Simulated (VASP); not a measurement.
# YZn (Pm-3m) in VASP: further runs, part 2 of 2

VASP 6.6.1. Earlier steps stand in the parts before.

## 4. Single point, PBEsol

This run uses another cell than the first one, of 24.25 Å³/atom.

File INCAR:

```
SYSTEM = YZn
PREC = Accurate ; ENCUT = 520
EDIFF = 1E-6 ; ISMEAR = -1
SIGMA = 0.05 ; LREAL = .FALSE.
LASPH = .TRUE. ; NELM = 60
ALGO = Normal ; ISIF = 2
LWAVE = .FALSE. ; LCHARG = .FALSE.
GGA = PS ; NBANDS = 18
```

File KPOINTS:

```
regular mesh
0
G
  7 7 7
  0 0 0
```

File POSCAR:

```
YZn
1.0
    3.6468633138      0.0000000000      0.0000000000
    0.0000000000      3.6468633138      0.0000000000
    0.0000000000      0.0000000000      3.6468633138
Y Zn
1 1
Direct
    0.0000000000      0.0000000000      0.0000000000
    0.5000000000      0.5000000000      0.5000000000
```

Potentials or basis: VASP PAW PBE potentials, release 64 (Y_sv, Zn).

Launch:

```sh
cat potpaw_PBE.64/Y_sv/POTCAR potpaw_PBE.64/Zn/POTCAR > POTCAR
mpirun -np 1 vasp_std > vasp.out
```

OUTCAR:

```text
SYSTEM = YZn
   PREC = Accurate
   ENCUT = 520
   EDIFF = 1E-6
   ISMEAR = -1
   LREAL = .FALSE.
   LASPH = .TRUE.
   NELM = 60
   ISIF = 2
   GGA = PS

 ion  position               nearest neighbor table
   1  0.000  0.000  0.000-   2 3.16   2 3.16   2 3.16   2 3.16   2 3.16   2 3.16   2 3.16   2 3.16

   2  0.500  0.500  0.500-   1 3.16   1 3.16   1 3.16   1 3.16   1 3.16   1 3.16   1 3.16   1 3.16

  LATTYP: Found a simple cubic cell.
 ALAT       =     3.6468633138

[... 601 lines left out ...]

------------------------ aborting loop because EDIFF is reached ----------------------------------------

  FORCE on cell =-STRESS in cart. coord.  units (eV):
  Direction    XX          YY          ZZ          XY          YZ          ZX
  --------------------------------------------------------------------------------------
  -------------------------------------------------------------------------------------
  Total       -1.7371082     -1.7371082     -1.7371082     -0.0000000      0.0000000     -0.0000000
  in kB      -57.3824363    -57.3824363    -57.3824363     -0.0000000      0.0000000     -0.0000000
  external PRESSURE =     -57.3824363 kB  Pullay stress =       0.0000000 kB

 VOLUME and BASIS-vectors are now :
 -----------------------------------------------------------------------------
  energy-cutoff  :      520.00
  volume of cell :       48.50
      direct lattice vectors                 reciprocal lattice vectors
     3.646863314  0.000000000  0.000000000     0.274208248  0.000000000  0.000000000
     0.000000000  3.646863314  0.000000000     0.000000000  0.274208248  0.000000000
     0.000000000  0.000000000  3.646863314     0.000000000  0.000000000  0.274208248

 POSITION                                       TOTAL-FORCE (eV/Angst)
 -----------------------------------------------------------------------------------
      0.00000      0.00000      0.00000         0.000000      0.000000      0.000000
      1.82343      1.82343      1.82343         0.000000      0.000000      0.000000
 -----------------------------------------------------------------------------------
    total drift:                                0.000000      0.000000      0.000000

  FREE ENERGIE OF THE ION-ELECTRON SYSTEM (eV)
  ---------------------------------------------------
  free  energy   TOTEN  =        -9.0507208746 eV

  energy  without entropy=       -9.0319829153  energy(sigma->0) =       -9.04135189
```

stdout:

```text
POSCAR found type information on POSCAR Y Zn
 POSCAR found :  2 types and       2 ions
 scaLAPACK will be used
 -----------------------------------------------------------------------------
|                                                                             |
|                                                                             |
|     You enforced a specific xc type in the INCAR file but a different       |
|     I HOPE YOU KNOW WHAT YOU ARE DOING!                                     |
|                                                                             |
 -----------------------------------------------------------------------------

 LDA part: xc-table for (Slater+PW92), standard interpolation
 POSCAR, INCAR and KPOINTS ok, starting setup
 FFT: planning ... GRIDC
 FFT: planning ... GRID_SOFT
 FFT: planning ... GRID
 WAVECAR not read
 entering main loop
```

It took 12 s on 1 thread of Intel Xeon Platinum 8488C (Sapphire Rapids), shared host; peak memory 0.17 GiB.

Results:

```
Free energy            : -9.0507 eV
Pressure               : -5.7 GPa
Band gap on the k mesh : zero (an odd number of electrons rules out a gap without spin polarisation)
```

Caveat: the cell stands under tension; the PAW data sets were made with another functional, which shifts forces and pressure a little.

## 5. Single point, PBEsol

This run uses another cell than the first one, of 24.81 Å³/atom.

File INCAR:

```
PREC = Accurate
ENCUT = 520
EDIFF = 1E-6
ISMEAR = -1
SIGMA = 0.05
LREAL = False
LASPH = True
NELM = 80
ALGO = Normal
ISIF = 2
LWAVE = False
LCHARG = False
GGA = PS
NBANDS = 18
```

File KPOINTS:

```
regular mesh
0
Gamma
  7 7 7
```

File POSCAR:

```
YZn
1.0
    3.6749172110      0.0000000000      0.0000000000
    0.0000000000      3.6749172110      0.0000000000
    0.0000000000      0.0000000000      3.6749172110
Y Zn
1 1
Direct
    0.0000000000      0.0000000000      0.0000000000
    0.5000000000      0.5000000000      0.5000000000
```

Launch:

```sh
cat potpaw_PBE.64/Y_sv/POTCAR potpaw_PBE.64/Zn/POTCAR > POTCAR
mpirun -np 1 vasp_std > vasp.out
```

It took 12 s on 1 thread of Intel Xeon Platinum 8488C (Sapphire Rapids), shared host; peak memory 0.18 GiB.

The run converged. Its results:

```
Free energy            : -9.0070 eV
Pressure               : -6.7 GPa
Band gap on the k mesh : zero (an odd number of electrons rules out a gap without spin polarisation)
```

Levels at points of the mesh, in eV from the Fermi level:
| k point | band 7 | band 8 | band 9 | band 10 | band 11 | band 12 | band 13 | band 14 | band 15 | band 16 |
| --- | --- | --- | --- | --- | --- | --- | --- | --- | --- | --- |
| (0.00, 0.00, 0.00) | -6.73 | -6.73 | -6.73 | -6.70 | 0.01 | 0.01 | 3.89 | 3.89 | 3.89 | 4.40 |

Caveat: the cell stands under tension; the PAW data sets were made with another functional, which shifts forces and pressure a little.

## 6. The runs side by side

| cell | gap on the mesh (eV) | pressure (GPa) |
| --- | --- | --- |
| a = 3.589 Å, 2 atoms | none | -3.5 |
| a = 3.618 Å, 2 atoms | none | -4.7 |
| a = 3.647 Å, 2 atoms | none | -5.7 |
| a = 3.675 Å, 2 atoms | none | -6.7 |

Alike in all rows: task single point; level PBEsol; potentials or basis VASP PAW PBE potentials, release 64 (Y_sv, Zn); no spin polarisation; k mesh 7 × 7 × 7; cutoff (eV) 520; smearing fermi-dirac 0.05 eV.

Caveats: the cell stands under tension; the PAW data sets were made with another functional, which shifts forces and pressure a little.

Absolute energies hang on the potentials; compare differences alone.
